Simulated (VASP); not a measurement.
# CuS (Fm-3m) in VASP: further runs

Runs on CuS. Level: PBEsol. Tasks: single point.

Everything below comes from runs of VASP 6.6.1. Logs are shortened: lines on timing, memory, paths and dates and some standing lists are left out, and cuts for length are marked.

**1. The cell of the first run**

Symmetry: Fm-3m, No. 225, cubic system. Conventional cell: a = 4.965 Å, b = 4.965 Å, c = 4.965 Å, α = 90.00°, β = 90.00°, γ = 90.00°. Cu (site symmetry m-3m) has 6 S at 2.48 Å within 3.3 Å. Within 3.3 Å of S (site symmetry m-3m) lie 6 Cu at 2.48 Å.

**2. Single point, PBEsol**

INCAR reads:

```
SYSTEM = CuS
ALGO = Normal ; EDIFF = 1E-6
ENCUT = 520 ; GGA = PS
ISIF = 2 ; ISMEAR = 1
LASPH = .TRUE. ; LCHARG = .FALSE.
LREAL = .FALSE. ; LWAVE = .FALSE.
NBANDS = 16 ; NELM = 60
PREC = Accurate ; SIGMA = 0.1
```

KPOINTS reads:

```
k-points
0
G
  10 10 10
  0 0 0
```

POSCAR reads:

```
CuS
1.0
    0.0000000000      2.4825269375      2.4825269375
    2.4825269375      0.0000000000      2.4825269375
    2.4825269375      2.4825269375      0.0000000000
Cu S
1 1
Direct
    0.0000000000      0.0000000000      0.0000000000
    0.5000000000      0.5000000000      0.5000000000
```

Potentials or basis: VASP PAW PBE potentials, release 64 (Cu, S).

On the command line:

```console
$ cat potpaw_PBE.64/Cu/POTCAR potpaw_PBE.64/S/POTCAR > POTCAR
$ mpirun -np 1 vasp_std > vasp.out
```

OUTCAR:

```text
SYSTEM = CuS
   EDIFF = 1E-6
   ENCUT = 520
   GGA = PS
   ISIF = 2
   ISMEAR = 1
   LASPH = .TRUE.
   LREAL = .FALSE.
   NELM = 60
   PREC = Accurate

 ion  position               nearest neighbor table
   1  0.000  0.000  0.000-   2 2.48   2 2.48   2 2.48   2 2.48   2 2.48   2 2.48
   2  0.500  0.500  0.500-   1 2.48   1 2.48   1 2.48   1 2.48   1 2.48   1 2.48

  LATTYP: Found a face centered cubic cell.
 ALAT       =     4.9650538750

  Lattice vectors:

 A1 = (   0.0000000000,   2.4825269375,   2.4825269375)
 A2 = (   2.4825269375,   0.0000000000,   2.4825269375)
 A3 = (   2.4825269375,   2.4825269375,   0.0000000000)

Analysis of symmetry for initial positions (statically):
=====================================================================
 Subroutine PRICEL returns:
 Original cell was already a primitive cell.

 Routine SETGRP: Setting up the symmetry group for a
 face centered cubic supercell.

 Subroutine GETGRP returns: Found 48 space group operations
 (whereof 48 operations were pure point group operations)
 out of a pool of 48 trial point group operations.

The static configuration has the point symmetry O_h .

Analysis of symmetry for dynamics (positions and initial velocities):
=====================================================================
 Subroutine PRICEL returns:
 Original cell was already a primitive cell.

 Routine SETGRP: Setting up the symmetry group for a
 face centered cubic supercell.

 Subroutine GETGRP returns: Found 48 space group operations
 (whereof 48 operations were pure point group operations)
 out of a pool of 48 trial point group operations.

The dynamic configuration has the point symmetry O_h .

 Subroutine INISYM returns: Found 48 space group operations
 (whereof 48 operations are pure point group operations),
 and found     1 'primitive' translations

----------------------------------------------------------------------------------------

                                     Primitive cell

  volume of cell :      30.5993

  direct lattice vectors                    reciprocal lattice vectors
     0.000000000  2.482526937  2.482526937    -0.201407684  0.201407684  0.201407684
     2.482526937  0.000000000  2.482526937     0.201407684 -0.201407684  0.201407684
     2.482526937  2.482526937  0.000000000     0.201407684  0.201407684 -0.201407684

  length of vectors
     3.510823264  3.510823264  3.510823264     0.348848341  0.348848341  0.348848341

  position of ions in fractional coordinates (direct lattice)
     0.000000000  0.000000000  0.000000000
     0.500000000  0.500000000  0.500000000

  ion indices of the primitive-cell ions
   primitive index   ion index
                 1           1
                 2           2

----------------------------------------------------------------------------------------

 KPOINTS: k-points

Automatic generation of k-mesh.
 Grid dimensions read from file:
 generate k-points for:   10   10   10

 Generating k-lattice:

  Cartesian coordinates                     Fractional coordinates (reciprocal lattice)
    -0.020140768  0.020140768  0.020140768     0.100000000  0.000000000  0.000000000
     0.020140768 -0.020140768  0.020140768     0.000000000  0.100000000  0.000000000
     0.020140768  0.020140768 -0.020140768     0.000000000  0.000000000  0.100000000

  Length of vectors
     0.034884834  0.034884834  0.034884834

  Shift w.r.t. Gamma in fractional coordinates (k-lattice)
     0.000000000  0.000000000  0.000000000

 Subroutine IBZKPT returns following result:
 ===========================================

 Found     47 irreducible k-points:

 Following reciprocal coordinates:
            Coordinates               Weight
  0.000000  0.000000  0.000000      1.000000
  0.100000  0.000000  0.000000      8.000000
  0.200000  0.000000  0.000000      8.000000
  0.300000  0.000000  0.000000      8.000000
  0.400000  0.000000  0.000000      8.000000
  0.500000  0.000000  0.000000      4.000000
[... 16 lines left out ...]
  0.300000  0.300000  0.000000      6.000000
  0.400000  0.300000  0.000000     24.000000
 [... further k-points ...]
   k-points           NKPTS =     47   k-points in BZ     NKDIM =     47   number of bands    NBANDS=     16
   number of dos      NEDOS =    301   number of ions     NIONS =      2
   total plane-waves  NPLWV =  21952
   dimension x,y,z NGX =    28 NGY =   28 NGZ =   28
   dimension x,y,z NGXF=    56 NGYF=   56 NGZF=   56
   ions per type =               1   1
   NGX,Y,Z   is equivalent  to a cutoff of  13.26, 13.26, 13.26 a.u.
   NGXF,Y,Z  is equivalent  to a cutoff of  26.52, 26.52, 26.52 a.u.
 SYSTEM =  CuS
   PREC   = accura    normal or accurate (medium, high low for compatibility)
   ISTART =      0    job   : 0-new  1-cont  2-samecut
   ICHARG =      2    charge: 1-file 2-atom 10-const
   ISPIN  =      1    spin polarized calculation?
   LNONCOLLINEAR =      F non collinear calculations
   LSORBIT =      F    spin-orbit coupling
   LASPH  =      T    aspherical Exc in radial PAW
   ENCUT  =  520.0 eV  38.22 Ry    6.18 a.u.   6.53  6.53  6.53*2*pi/ulx,y,z
   NELM   =     60;   NELMIN=  2; NELMDL= -5     # of ELM steps
   EDIFF  = 0.1E-05   stopping-criterion for ELM
   LREAL  =      F    real-space projection
   EDIFFG = 0.1E-04   stopping-criterion for IOM
   NSW    =      0    number of steps for IOM
   IBRION =     -1    ionic relax: 0-MD 1-quasi-New 2-CG
   NFREE  =      0    steps in history (QN), initial steepest desc. (CG)
   ISIF   =      2    stress and relaxation
   ISYM   =      2    0-nonsym 1-usesym 2-fastsym
   POTIM  = 0.5000    time-step for ionic-motion
   TEBEG  =    0.0;   TEEND  =   0.0 temperature during run
   PSTRESS=    0.0 pullay stress
   NELECT =      17.0000    total number of electrons
   NUPDOWN=      -1.0000    fix difference up-down
   EMIN   =  10.00;   EMAX   =-10.00  energy-range for DOS
   EFERMI =   0.00;   METHOD = LEGACY
   ISMEAR =     1;   SIGMA  =   0.10  broadening in eV -4-tet -1-fermi 0-gaus
   EFERMI_NEDOS =   21; number of points for ismear=-14 and -15
   IALGO  =     38    algorithm
   IMIX   =      4    mixing-type and parameters
     AMIX     =   0.40;   BMIX     =  1.00
     AMIX_MAG =   1.60;   BMIX_MAG =  1.00
  volume/ion in A,a.u.               =      15.30       103.25
  Fermi-wavevector in a.u.,A,eV,Ry     =   1.345821  2.543232 24.643322  1.811233
  Thomas-Fermi vector in A             =   2.473703
   LORBIT       =      0    0 simple, 1 ext, 2 COOP (PROOUT), +10 PAW based schemes
   GGA     = PS    functional components
   LHFCALC =     F    Hartree Fock is set to
   AEXX    =    0.0000 exact exchange contribution
   IVDW    =     0    specifies the selected vdW correction
   LEPSILON=     F    determine dielectric tensor
   LRPA    =     F    only Hartree local field effects (RPA)
 non-spin polarized calculation
 Methfessel and Paxton  Order N= 1 SIGMA  =   0.10
  energy-cutoff  :      520.00
  volume of cell :       30.60
 maximum number of plane-waves:       869
 NGX is ok and might be reduce to    28
   NGX = 13   NGY = 13   NGZ = 13

 number of electron      17.0000012 magnetization

 Free energy of the ion-electron system (eV)
  ---------------------------------------------------
  ext. energy  EPLUGINS =         0.00000000
  ---------------------------------------------------
  free energy    TOTEN  =        -8.91684181 eV

  energy without entropy =       -8.91731324  energy(sigma->0) =       -8.91699895

 E-fermi :   6.0952     XC(G=0): -11.3264

 val. band max:        6.0867609182   @ k =  -0.1000   0.1000   0.0000
 cond. band min:       6.1430055848   @ k =  -0.4000   0.1000   0.0000
 fundamental gap:      0.0562446665
 Fermi energy:         6.0951790152

 k-point     1 :       0.0000    0.0000    0.0000
  band No.  band energies     occupation
      1      -8.3013      2.00000
      2       3.3138      2.00000
      3       3.3138      2.00000
      4       3.3664      2.00000
      5       3.3664      2.00000
      6       3.3664      2.00000
[... 8 lines left out ...]
     15      19.0594      0.00000
     16      19.0594      0.00000

 k-point     2 :       0.1000    0.0000    0.0000
  band No.  band energies     occupation
      1      -8.1790      2.00000
      2       3.1247      2.00000
      3       3.1247      2.00000
      4       3.1959      2.00000
      5       3.3952      2.00000
      6       3.3952      2.00000
[... 8 lines left out ...]
     15      17.5099      0.00000
     16      19.1096      0.00000

 k-point     3 :       0.2000    0.0000    0.0000
  band No.  band energies     occupation
      1      -7.8299      2.00000
      2       2.2936      2.00000
      3       2.7342      2.00000
      4       2.7342      2.00000
      5       3.4883      2.00000
      6       3.4883      2.00000
[... 8 lines left out ...]
     15      17.3314      0.00000
     16      18.7129      0.00000

 k-point     4 :       0.3000    0.0000    0.0000
  band No.  band energies     occupation
      1      -7.3190      2.00000
      2       0.9085      2.00000
      3       2.3681      2.00000
      4       2.3681      2.00000
      5       3.6084      2.00000
      6       3.6084      2.00000
[... 8 lines left out ...]
     15      18.3407      0.00000
     16      18.6641      0.00000
[... 324 lines left out ...]
 k-point    22 :      -0.2000    0.2000    0.0000
  band No.  band energies     occupation
      1      -7.1678      2.00000
      2       0.9947      2.00000
      3       2.2489      2.00000
      4       2.3909      2.00000
      5       3.5679      2.00000
      6       3.6657      2.00000
[... 8 lines left out ...]
     15      20.9615      0.00000
     16      21.6075      0.00000

 k-point    23 :       0.3000    0.3000    0.0000
  band No.  band energies     occupation
      1      -7.0713      2.00000
      2       0.9912      2.00000
      3       3.0929      2.00000
      4       3.1496      2.00000
      5       3.1496      2.00000
      6       3.4374      2.00000
[... 8 lines left out ...]
     15      20.3783      0.00000
     16      23.6502      0.00000

 k-point    24 :       0.4000    0.3000    0.0000
  band No.  band energies     occupation
      1      -6.7215      2.00000
      2       0.6962      2.00000
      3       2.5961      2.00000
      4       2.8720      2.00000
      5       3.3440      2.00000
      6       3.6605      2.00000
[... 8 lines left out ...]
     15      21.1768      0.00000
     16      23.5524      0.00000

 [... further k-points ...]

------------------------ aborting loop because EDIFF is reached ----------------------------------------

  FORCE on cell =-STRESS in cart. coord.  units (eV):
  Direction    XX          YY          ZZ          XY          YZ          ZX
  --------------------------------------------------------------------------------------
  -------------------------------------------------------------------------------------
  Total       -1.7923927     -1.7923927     -1.7923927      0.0000000      0.0000000     -0.0000000
  in kB      -93.8494747    -93.8494747    -93.8494747      0.0000000      0.0000000     -0.0000000
  external PRESSURE =     -93.8494747 kB  Pullay stress =       0.0000000 kB

 VOLUME and BASIS-vectors are now :
 -----------------------------------------------------------------------------
  energy-cutoff  :      520.00
  volume of cell :       30.60
      direct lattice vectors                 reciprocal lattice vectors
     0.000000000  2.482526937  2.482526937    -0.201407684  0.201407684  0.201407684
     2.482526937  0.000000000  2.482526937     0.201407684 -0.201407684  0.201407684
     2.482526937  2.482526937  0.000000000     0.201407684  0.201407684 -0.201407684

 POSITION                                       TOTAL-FORCE (eV/Angst)
 -----------------------------------------------------------------------------------
      0.00000      0.00000      0.00000         0.000000      0.000000      0.000000
      2.48253      2.48253      2.48253         0.000000      0.000000     -0.000000
 -----------------------------------------------------------------------------------
    total drift:                               -0.000000      0.000000      0.000000

  FREE ENERGIE OF THE ION-ELECTRON SYSTEM (eV)
  ---------------------------------------------------
  free  energy   TOTEN  =        -8.9168418052 eV

  energy  without entropy=       -8.9173132350  energy(sigma->0) =       -8.91699895
```

Wall time 43 s (1 thread of Intel Xeon 8259CL, shared host); peak memory 0.17 GiB.

What came out:

| Property | Result |
| --- | --- |
| Free energy | -8.9168 eV |
| Pressure | -9.4 GPa |
| Band gap on the k mesh | zero (an odd number of electrons rules out a gap without spin polarisation) |

Levels at points of the mesh, in eV from the Fermi level:
| k point | band 5 | band 6 | band 7 | band 8 | band 9 | band 10 | band 11 | band 12 | band 13 | band 14 |
| --- | --- | --- | --- | --- | --- | --- | --- | --- | --- | --- |
| (0.00, 0.00, 0.00) | -2.73 | -2.73 | -0.78 | -0.78 | -0.78 | 3.24 | 9.64 | 9.64 | 9.64 | 12.75 |
| (0.50, 0.00, 0.00) | -2.35 | -2.35 | -2.06 | 0.94 | 0.94 | 4.20 | 6.32 | 6.32 | 9.55 | 14.10 |
| (0.50, 0.50, 0.00) | -2.74 | -2.59 | -2.24 | -2.24 | -1.92 | 1.14 | 6.09 | 12.63 | 13.88 | 13.88 |

Caveat: the cell stands under tension; the PAW data sets were made with another functional, which shifts forces and pressure a little.

[end of part 1 of 2]

The gap in the log of VASP goes by the Fermi energy; the results here count the filled bands.